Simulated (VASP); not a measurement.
# CsRb3 (I4/mmm) in VASP: notebook

The runs below take CsRb3 through single point, with PBEsol.

Everything below comes from runs of VASP 6.6.1. Logs are shortened: lines on timing, memory, paths and dates and some standing lists are left out, and cuts for length are marked.

## (1) The cell of the first run

It takes space group I4/mmm (No. 139, tetragonal). Conventional cell: a = 7.259 Å, b = 7.259 Å, c = 14.771 Å, α = 90.00°, β = 90.00°, γ = 90.00°.

## (2) Single point, PBEsol (strained)

File INCAR:

```
  PREC = Accurate
  ENCUT = 520
  EDIFF = 1E-7
  ISMEAR = 0
  SIGMA = 0.1
  LREAL = False
  LASPH = True
  NELM = 60
  ALGO = Fast
  ISIF = 2
  LWAVE = False
  LCHARG = False
  GGA = PS
  NBANDS = 26
```

File KPOINTS:

```
regular mesh
0
Gamma
  8 8 8
```

File POSCAR:

```
CsRb3
1.0
   -3.6295715558      3.6295715558      7.3852743960
    3.6295715558     -3.6295715558      7.3852743960
    3.6295715558      3.6295715558     -7.3852743960
Cs Rb
1 3
Direct
    0.0000000000      0.0000000000      0.0000000000
    0.7500000000      0.2500000000      0.5000000000
    0.2500000000      0.7500000000      0.5000000000
    0.5000000000      0.5000000000      0.0000000000
```

Potentials or basis: VASP PAW PBE potentials, release 64 (Cs_sv, Rb_sv).

The run is started by

```sh
$ cat potpaw_PBE.64/Cs_sv/POTCAR potpaw_PBE.64/Rb_sv/POTCAR > POTCAR
$ mpirun -np 1 vasp_std > vasp.out
```

OUTCAR:

```text
PREC = Accurate
   ENCUT = 520
   EDIFF = 1E-7
   ISMEAR = 0
   LREAL = False
   LASPH = True
   NELM = 60
   ISIF = 2
   GGA = PS

 ion  position               nearest neighbor table
   1  0.000  0.000  0.000-
   2  0.750  0.250  0.500-   3 5.13   3 5.13   3 5.13   3 5.13   4 5.18   4 5.18   4 5.18   4 5.18

   3  0.250  0.750  0.500-   2 5.13   2 5.13   2 5.13   2 5.13   4 5.18   4 5.18   4 5.18   4 5.18

   4  0.500  0.500  0.000-   3 5.18   2 5.18   2 5.18   3 5.18   2 5.18   3 5.18   3 5.18   2 5.18

  LATTYP: Found a body centered tetragonal cell.
 ALAT       =     7.2591431116
 C/A-ratio  =     2.0347510119

  Lattice vectors:

 A1 = (  -3.6295715558,   3.6295715558,   7.3852743960)
 A2 = (   3.6295715558,  -3.6295715558,   7.3852743960)
 A3 = (   3.6295715558,   3.6295715558,  -7.3852743960)

Analysis of symmetry for initial positions (statically):
=====================================================================
 Subroutine PRICEL returns:
 Original cell was already a primitive cell.

 Routine SETGRP: Setting up the symmetry group for a
 body centered tetragonal supercell.

 Subroutine GETGRP returns: Found 16 space group operations
 (whereof 16 operations were pure point group operations)
 out of a pool of 16 trial point group operations.

The static configuration has the point symmetry D_4h.

Analysis of symmetry for dynamics (positions and initial velocities):
=====================================================================
 Subroutine PRICEL returns:
 Original cell was already a primitive cell.

 Routine SETGRP: Setting up the symmetry group for a
 body centered tetragonal supercell.

 Subroutine GETGRP returns: Found 16 space group operations
 (whereof 16 operations were pure point group operations)
 out of a pool of 16 trial point group operations.

The dynamic configuration has the point symmetry D_4h.

 Subroutine INISYM returns: Found 16 space group operations
 (whereof 16 operations are pure point group operations),
 and found     1 'primitive' translations

----------------------------------------------------------------------------------------

                                     Primitive cell

  volume of cell :     389.1682

  direct lattice vectors                    reciprocal lattice vectors
    -3.629571556  3.629571556  7.385274396     0.000000000  0.137757306  0.067702292
     3.629571556 -3.629571556  7.385274396     0.137757306  0.000000000  0.067702292
     3.629571556  3.629571556 -7.385274396     0.137757306  0.137757306  0.000000000

  length of vectors
     8.993878877  8.993878877  8.993878877     0.153494872  0.153494872  0.194818251

  position of ions in fractional coordinates (direct lattice)
     0.000000000  0.000000000  0.000000000
     0.750000000  0.250000000  0.500000000
     0.250000000  0.750000000  0.500000000
     0.500000000  0.500000000  0.000000000

  ion indices of the primitive-cell ions
   primitive index   ion index
                 1           1
                 2           2
                 3           3
                 4           4

----------------------------------------------------------------------------------------

 KPOINTS: regular mesh

Automatic generation of k-mesh.
 Grid dimensions read from file:
 generate k-points for:    8    8    8

 Generating k-lattice:

  Cartesian coordinates                     Fractional coordinates (reciprocal lattice)
     0.000000000  0.017219663  0.008462786     0.125000000  0.000000000  0.000000000
     0.017219663  0.000000000  0.008462786     0.000000000  0.125000000  0.000000000
     0.017219663  0.017219663  0.000000000     0.000000000  0.000000000  0.125000000

  Length of vectors
     0.019186859  0.019186859  0.024352281

  Shift w.r.t. Gamma in fractional coordinates (k-lattice)
     0.000000000  0.000000000  0.000000000

 Subroutine IBZKPT returns following result:
 ===========================================

 Found     59 irreducible k-points:

 Following reciprocal coordinates:
            Coordinates               Weight
  0.000000  0.000000  0.000000      1.000000
  0.125000  0.000000  0.000000      8.000000
  0.250000  0.000000  0.000000      8.000000
  0.375000  0.000000  0.000000      8.000000
  0.500000  0.000000  0.000000      4.000000
  0.125000  0.125000  0.000000      8.000000
[... 16 lines left out ...]
  0.250000  0.125000  0.125000     16.000000
  0.375000  0.125000  0.125000      8.000000
 [... further k-points ...]
   k-points           NKPTS =     59   k-points in BZ     NKDIM =     59   number of bands    NBANDS=     26
   number of dos      NEDOS =    301   number of ions     NIONS =      4
   total plane-waves  NPLWV = 343000
   dimension x,y,z NGX =    70 NGY =   70 NGZ =   70
   dimension x,y,z NGXF=   140 NGYF=  140 NGZF=  140
   ions per type =               1   3
   NGX,Y,Z   is equivalent  to a cutoff of  12.94, 12.94, 12.94 a.u.
   NGXF,Y,Z  is equivalent  to a cutoff of  25.88, 25.88, 25.88 a.u.
 SYSTEM =  unknown system
   PREC   = accura    normal or accurate (medium, high low for compatibility)
   ISTART =      0    job   : 0-new  1-cont  2-samecut
   ICHARG =      2    charge: 1-file 2-atom 10-const
   ISPIN  =      1    spin polarized calculation?
   LNONCOLLINEAR =      F non collinear calculations
   LSORBIT =      F    spin-orbit coupling
   LASPH  =      T    aspherical Exc in radial PAW
   ENCUT  =  520.0 eV  38.22 Ry    6.18 a.u.  16.72 16.72 16.72*2*pi/ulx,y,z
   NELM   =     60;   NELMIN=  2; NELMDL= -5     # of ELM steps
   EDIFF  = 0.1E-06   stopping-criterion for ELM
   LREAL  =      F    real-space projection
   EDIFFG = 0.1E-05   stopping-criterion for IOM
   NSW    =      0    number of steps for IOM
   IBRION =     -1    ionic relax: 0-MD 1-quasi-New 2-CG
   NFREE  =      0    steps in history (QN), initial steepest desc. (CG)
   ISIF   =      2    stress and relaxation
   ISYM   =      2    0-nonsym 1-usesym 2-fastsym
   POTIM  = 0.5000    time-step for ionic-motion
   TEBEG  =    0.0;   TEEND  =   0.0 temperature during run
   PSTRESS=    0.0 pullay stress
   NELECT =      36.0000    total number of electrons
   NUPDOWN=      -1.0000    fix difference up-down
   EMIN   =  10.00;   EMAX   =-10.00  energy-range for DOS
   EFERMI =   0.00;   METHOD = LEGACY
   ISMEAR =     0;   SIGMA  =   0.10  broadening in eV -4-tet -1-fermi 0-gaus
   EFERMI_NEDOS =   21; number of points for ismear=-14 and -15
   IALGO  =     68    algorithm
   IMIX   =      4    mixing-type and parameters
     AMIX     =   0.40;   BMIX     =  1.00
     AMIX_MAG =   1.60;   BMIX_MAG =  1.00
  volume/ion in A,a.u.               =      97.29       656.56
  Fermi-wavevector in a.u.,A,eV,Ry     =   0.740395  1.399143  7.458497  0.548184
  Thomas-Fermi vector in A             =   1.834786
   LORBIT       =      0    0 simple, 1 ext, 2 COOP (PROOUT), +10 PAW based schemes
   GGA     = PS    functional components
   LHFCALC =     F    Hartree Fock is set to
   AEXX    =    0.0000 exact exchange contribution
   IVDW    =     0    specifies the selected vdW correction
   LEPSILON=     F    determine dielectric tensor
   LRPA    =     F    only Hartree local field effects (RPA)
 non-spin polarized calculation
 RMM-DIIS sequential band-by-band and
 Gauss-broadening in eV      SIGMA  =   0.10
  energy-cutoff  :      520.00
  volume of cell :      389.17
 maximum number of plane-waves:     10536
 NGX is ok and might be reduce to    70
   NGX = 33   NGY = 33   NGZ = 33

 number of electron      35.9999999 magnetization

 Free energy of the ion-electron system (eV)
  ---------------------------------------------------
  ext. energy  EPLUGINS =         0.00000000
  ---------------------------------------------------
  free energy    TOTEN  =        -4.01824086 eV

  energy without entropy =       -3.99940443  energy(sigma->0) =       -4.00882265

 E-fermi :   0.0587     XC(G=0):  -5.5009

 val. band max:        0.0569107691   @ k =   0.2500   0.2500   0.2500
 cond. band min:       0.0606553251   @ k =   0.5000   0.5000   0.0000
 fundamental gap:      0.0037445560
 Fermi energy:         0.0586985769

 k-point     1 :       0.0000    0.0000    0.0000
  band No.  band energies     occupation
      1     -28.8058      2.00000
      2     -28.8037      2.00000
      3     -28.7951      2.00000
      4     -23.7416      2.00000
      5     -12.9176      2.00000
      6     -12.9122      2.00000
[... 18 lines left out ...]
     25       1.6980      0.00000
     26       1.6983      0.00000

 k-point     2 :       0.1250    0.0000    0.0000
  band No.  band energies     occupation
      1     -28.8057      2.00000
      2     -28.8037      2.00000
      3     -28.7952      2.00000
      4     -23.7416      2.00000
      5     -12.9173      2.00000
      6     -12.9112      2.00000
[... 18 lines left out ...]
     25       1.6148      0.00000
     26       1.7625      0.00000

 k-point     3 :       0.2500    0.0000    0.0000
  band No.  band energies     occupation
      1     -28.8054      2.00000
      2     -28.8040      2.00000
      3     -28.7952      2.00000
      4     -23.7416      2.00000
      5     -12.9153      2.00000
      6     -12.9093      2.00000
[... 18 lines left out ...]
     25       1.8155      0.00000
     26       1.8345      0.00000

 k-point     4 :       0.3750    0.0000    0.0000
  band No.  band energies     occupation
      1     -28.8051      2.00000
      2     -28.8043      2.00000
      3     -28.7952      2.00000
      4     -23.7416      2.00000
      5     -12.9131      2.00000
      6     -12.9075      2.00000
[... 18 lines left out ...]
     25       1.8744      0.00000
     26       2.1695      0.00000
[... 496 lines left out ...]
      1     -28.8052      2.00000
      2     -28.8042      2.00000
      3     -28.7952      2.00000
      4     -23.7416      2.00000
      5     -12.9207      2.00000
      6     -12.9095      2.00000
[... 18 lines left out ...]
     25       2.2123      0.00000
     26       2.2395      0.00000

 k-point    23 :       0.2500    0.1250    0.1250
  band No.  band energies     occupation
      1     -28.8049      2.00000
      2     -28.8044      2.00000
      3     -28.7952      2.00000
      4     -23.7416      2.00000
      5     -12.9203      2.00000
      6     -12.9116      2.00000
[... 18 lines left out ...]
     25       2.1047      0.00000
     26       2.3396      0.00000

 k-point    24 :       0.3750    0.1250    0.1250
  band No.  band energies     occupation
      1     -28.8047      2.00000
      2     -28.8046      2.00000
      3     -28.7953      2.00000
      4     -23.7416      2.00000
      5     -12.9186      2.00000
      6     -12.9132      2.00000
[... 18 lines left out ...]
     25       2.1385      0.00000
     26       2.3458      0.00000

 [... further k-points ...]
[... 5 lines left out ...]
  --------------------------------------------------------------------------------------
  -------------------------------------------------------------------------------------
  Total       -0.3412696     -0.3412696     -0.3861114      0.0000000      0.0000000      0.0000000
  in kB       -1.4049820     -1.4049820     -1.5895928      0.0000000      0.0000000      0.0000000
  external PRESSURE =      -1.4665190 kB  Pullay stress =       0.0000000 kB

 VOLUME and BASIS-vectors are now :
 -----------------------------------------------------------------------------
  energy-cutoff  :      520.00
  volume of cell :      389.17
      direct lattice vectors                 reciprocal lattice vectors
    -3.629571556  3.629571556  7.385274396     0.000000000  0.137757306  0.067702292
     3.629571556 -3.629571556  7.385274396     0.137757306  0.000000000  0.067702292
     3.629571556  3.629571556 -7.385274396     0.137757306  0.137757306  0.000000000

 POSITION                                       TOTAL-FORCE (eV/Angst)
 -----------------------------------------------------------------------------------
      0.00000      0.00000      0.00000        -0.000000     -0.000000      0.000000
      0.00000      3.62957      3.69264         0.000000     -0.000000     -0.000000
      3.62957      0.00000      3.69264        -0.000000      0.000000      0.000000
      0.00000      0.00000      7.38527        -0.000000     -0.000000      0.000000
 -----------------------------------------------------------------------------------
    total drift:                               -0.000000     -0.000000      0.000000

  FREE ENERGIE OF THE ION-ELECTRON SYSTEM (eV)
  ---------------------------------------------------
  free  energy   TOTEN  =        -4.0182408623 eV

  energy  without entropy=       -3.9994044297  energy(sigma->0) =       -4.00882265
```

It took 47 min on 1 thread of AMD EPYC 7R43 (Zen 3), shared host; peak memory 0.98 GiB.

Results:

| Property | Result |
| --- | --- |
| Free energy | -4.0182 eV |
| Pressure | -0.1 GPa |
| Band gap on the k mesh | zero (bands 18 and 19 overlap by 1.08 eV) |

Levels at points of the mesh, in eV from the Fermi level:
```tsv
k point	band 15	band 16	band 17	band 18	band 19	band 20	band 21	band 22
(0.00, 0.00, 0.00)	-10.59	-10.59	-1.88	0.48	0.87	1.18	1.29	1.29
(0.50, 0.00, 0.00)	-10.59	-10.59	-0.82	-0.81	0.44	0.60	1.36	1.37
(0.50, 0.50, 0.00)	-10.59	-10.59	-0.29	-0.23	0.00	0.20	0.66	0.72
(0.50, 0.50, 0.50)	-10.59	-10.59	-1.04	-1.04	0.43	0.66	1.44	1.44
```

Caveat: the cell differs from its parent crystal (strained); the PAW data sets were made with another functional, which shifts forces and pressure a little; spin-orbit coupling is left out, which moves the levels of the heavy elements.

## (3) Single point, PBEsol (strained)

File INCAR:

```
PREC = Accurate
ENCUT = 520
EDIFF = 1E-6
ISMEAR = 0
SIGMA = 0.1
LREAL = F
LASPH = T
NELM = 80
ALGO = Fast
ISIF = 2
LWAVE = F
LCHARG = F
GGA = PS
NBANDS = 26
```

KPOINTS is that of step 2.

File POSCAR:

```
CsRb3
1.0
   -3.7379816094      3.7379816094      7.3800078363
    3.7379816094     -3.7379816094      7.3800078363
    3.7379816094      3.7379816094     -7.3800078363
Cs Rb
1 3
Direct
    0.0000000000      0.0000000000      0.0000000000
    0.7500000000      0.2500000000      0.5000000000
    0.2500000000      0.7500000000      0.5000000000
    0.5000000000      0.5000000000      0.0000000000
```

Potentials or basis: VASP PAW PBE potentials, release 64 (Cs_sv, Rb_sv).

The run is started by

```sh
$ cat potpaw_PBE.64/Cs_sv/POTCAR potpaw_PBE.64/Rb_sv/POTCAR > POTCAR
$ mpirun -np 1 vasp_std > vasp.out
```

OUTCAR:

```text
PREC = Accurate
   ENCUT = 520
   EDIFF = 1E-6
   ISMEAR = 0
   LREAL = F
   LASPH = T
   NELM = 80
   ISIF = 2
   GGA = PS

 ion  position               nearest neighbor table
   1  0.000  0.000  0.000-
   2  0.750  0.250  0.500-   4 5.25   4 5.25   4 5.25   4 5.25   3 5.29   3 5.29   3 5.29   3 5.29

   3  0.250  0.750  0.500-   4 5.25   4 5.25   4 5.25   4 5.25   2 5.29   2 5.29   2 5.29   2 5.29

   4  0.500  0.500  0.000-   3 5.25   2 5.25   2 5.25   3 5.25   2 5.25   3 5.25   3 5.25   2 5.25

  LATTYP: Found a body centered tetragonal cell.
 ALAT       =     7.4759632188
 C/A-ratio  =     1.9743296269

  Lattice vectors:

 A1 = (  -3.7379816094,   3.7379816094,   7.3800078363)
 A2 = (   3.7379816094,  -3.7379816094,   7.3800078363)
 A3 = (   3.7379816094,   3.7379816094,  -7.3800078363)

Analysis of symmetry for initial positions (statically):
=====================================================================
[... 174 lines left out ...]
  free energy    TOTEN  =        -3.98926652 eV

  energy without entropy =       -3.96989736  energy(sigma->0) =       -3.97958194

 E-fermi :  -0.0685     XC(G=0):  -5.3569

 val. band max:       -0.0816019105   @ k =  -0.2500  -0.2500   0.1250
 cond. band min:      -0.0528671202   @ k =  -0.1250  -0.3750   0.1250
 fundamental gap:      0.0287347904
 Fermi energy:        -0.0685007597

 k-point     1 :       0.0000    0.0000    0.0000
  band No.  band energies     occupation
      1     -28.9704      2.00000
      2     -28.9690      2.00000
      3     -28.9565      2.00000
      4     -23.9006      2.00000
      5     -13.0740      2.00000
      6     -13.0687      2.00000
[... 685 lines left out ...]
     25       2.0134      0.00000
     26       2.2099      0.00000

 [... further k-points ...]

------------------------ aborting loop because EDIFF is reached ----------------------------------------

  FORCE on cell =-STRESS in cart. coord.  units (eV):
  Direction    XX          YY          ZZ          XY          YZ          ZX
  --------------------------------------------------------------------------------------
  -------------------------------------------------------------------------------------
  Total       -0.6665842     -0.6665842     -0.6574839      0.0000000     -0.0000000      0.0000000
  in kB       -2.5892530     -2.5892530     -2.5539039      0.0000000     -0.0000000      0.0000000
  external PRESSURE =      -2.5774700 kB  Pullay stress =       0.0000000 kB

 VOLUME and BASIS-vectors are now :
 -----------------------------------------------------------------------------
  energy-cutoff  :      520.00
  volume of cell :      412.47
      direct lattice vectors                 reciprocal lattice vectors
    -3.737981609  3.737981609  7.380007836     0.000000000  0.133762028  0.067750606
     3.737981609 -3.737981609  7.380007836     0.133762028  0.000000000  0.067750606
     3.737981609  3.737981609 -7.380007836     0.133762028  0.133762028  0.000000000

 POSITION                                       TOTAL-FORCE (eV/Angst)
 -----------------------------------------------------------------------------------
      0.00000      0.00000      0.00000        -0.000000     -0.000000     -0.000000
      0.00000      3.73798      3.69000         0.000000     -0.000000     -0.000000
      3.73798      0.00000      3.69000        -0.000000      0.000000      0.000000
      0.00000      0.00000      7.38001        -0.000000     -0.000000     -0.000000
 -----------------------------------------------------------------------------------
    total drift:                               -0.000000     -0.000000      0.000000

  FREE ENERGIE OF THE ION-ELECTRON SYSTEM (eV)
  ---------------------------------------------------
  free  energy   TOTEN  =        -3.9892665220 eV

  energy  without entropy=       -3.9698973642  energy(sigma->0) =       -3.97958194
```

stdout:

```text
POSCAR found type information on POSCAR CsRb
 POSCAR found :  2 types and       4 ions
 scaLAPACK will be used
 -----------------------------------------------------------------------------
|                                                                             |
|                                                                             |
|     You enforced a specific xc type in the INCAR file but a different       |
|     I HOPE YOU KNOW WHAT YOU ARE DOING!                                     |
|                                                                             |
 -----------------------------------------------------------------------------

 LDA part: xc-table for (Slater+PW92), standard interpolation
 POSCAR, INCAR and KPOINTS ok, starting setup
 FFT: planning ... GRIDC
 FFT: planning ... GRID_SOFT
 FFT: planning ... GRID
 WAVECAR not read
 entering main loop
WARNING in EDDRMM: call to ZHEGV failed, returncode =   8  4     23
WARNING in EDDRMM: call to ZHEGV failed, returncode =   8  4     24
WARNING in EDDRMM: call to ZHEGV failed, returncode =   8  4     20
WARNING in EDDRMM: call to ZHEGV failed, returncode =   8  4     21
WARNING in EDDRMM: call to ZHEGV failed, returncode =   8  4     23
WARNING in EDDRMM: call to ZHEGV failed, returncode =   6  3     21
```

Wall time 26 min (1 thread of AMD EPYC 7R43 (Zen 3), shared host); peak memory 0.94 GiB.

What came out:

```
Free energy            : -3.9893 eV
Pressure               : -0.3 GPa
Band gap on the k mesh : zero (bands 18 and 19 overlap by 1.14 eV)
```

Caveat: the cell differs from its parent crystal (strained); the PAW data sets were made with another functional, which shifts forces and pressure a little; spin-orbit coupling is left out, which moves the levels of the heavy elements.

The gap in the log of VASP goes by the Fermi energy; the results here count the filled bands.